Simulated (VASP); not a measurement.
Wanted: the native input for a VASP 6.6.1 run.

* Task: electric field gradients
* Functional: PBEsol
* Potentials or basis: VASP PAW PBE potentials, release 64 (In_d, Pt)
* Cutoff: 520 eV
* k mesh: 10 × 10 × 10
* Occupations: fermi-dirac, width 0.05 eV
* Spin: no spin polarisation
* Dipole correction: no
* Further INCAR settings: ALGO = Normal; EDIFF = 1e-08; NBANDS = 30

The structure of InPt3 lies in POSCAR:

```
InPt3
1.0
    3.9746621077      0.0000000000      0.0000000000
    0.0000000000      3.9746621077      0.0000000000
    0.0000000000      0.0000000000      3.9746621077
In Pt
1 3
Direct
    0.0000000000      0.0000000000      0.0000000000
    0.5000000000      0.5000000000      0.0000000000
    0.0000000000      0.5000000000      0.5000000000
    0.5000000000      0.0000000000      0.5000000000
```

One way to write it, as run:

INCAR

```
SYSTEM = InPt3
PREC     = Accurate       ! precision mode
ENCUT    = 520            ! plane-wave cutoff, eV
EDIFF    = 1E-8           ! SCF threshold, eV
ISMEAR   = -1             ! smearing method
SIGMA    = 0.05           ! smearing width, eV
LREAL    = .False.        ! projectors in reciprocal space
LASPH    = .True.         ! aspherical terms in the spheres
NELM     = 80             ! most SCF steps
ALGO     = Normal         ! electronic algorithm
ISIF     = 2              ! what is computed and relaxed
LWAVE    = .False.        ! write WAVECAR
LCHARG   = .False.        ! write CHGCAR
GGA      = PS             ! functional
LEFG     = .True.       
NBANDS   = 30             ! bands
```

KPOINTS

```
regular mesh
0
Gamma
  10 10 10
  0 0 0
```

Potentials or basis: VASP PAW PBE potentials, release 64 (In_d, Pt).

The run is started by

```console
$ cat potpaw_PBE.64/In_d/POTCAR potpaw_PBE.64/Pt/POTCAR > POTCAR
$ mpirun -np 1 vasp_std > vasp.out
```

Results of the run:

| Item | Value |
| --- | --- |
| Pressure | 3.1 GPa |
| Band gap on the k mesh | zero (an odd number of electrons rules out a gap without spin polarisation) |
| Largest electric field gradient by atom | In +0.0; Pt -94.5 V/Å² |

Caveat: the cell stands under pressure; without QUAD_EFG the Cq values of the log hold for a quadrupole moment of 1 mb, not for the nuclei; the PAW data sets were made with another functional, which shifts forces and pressure a little; spin-orbit coupling is left out, which moves the levels of the heavy elements.

Wall time 51 s on 1 thread of Intel(R) Xeon(R) 6975P-C (Granite Rapids), on a shared host, peak memory 0.23 GiB.
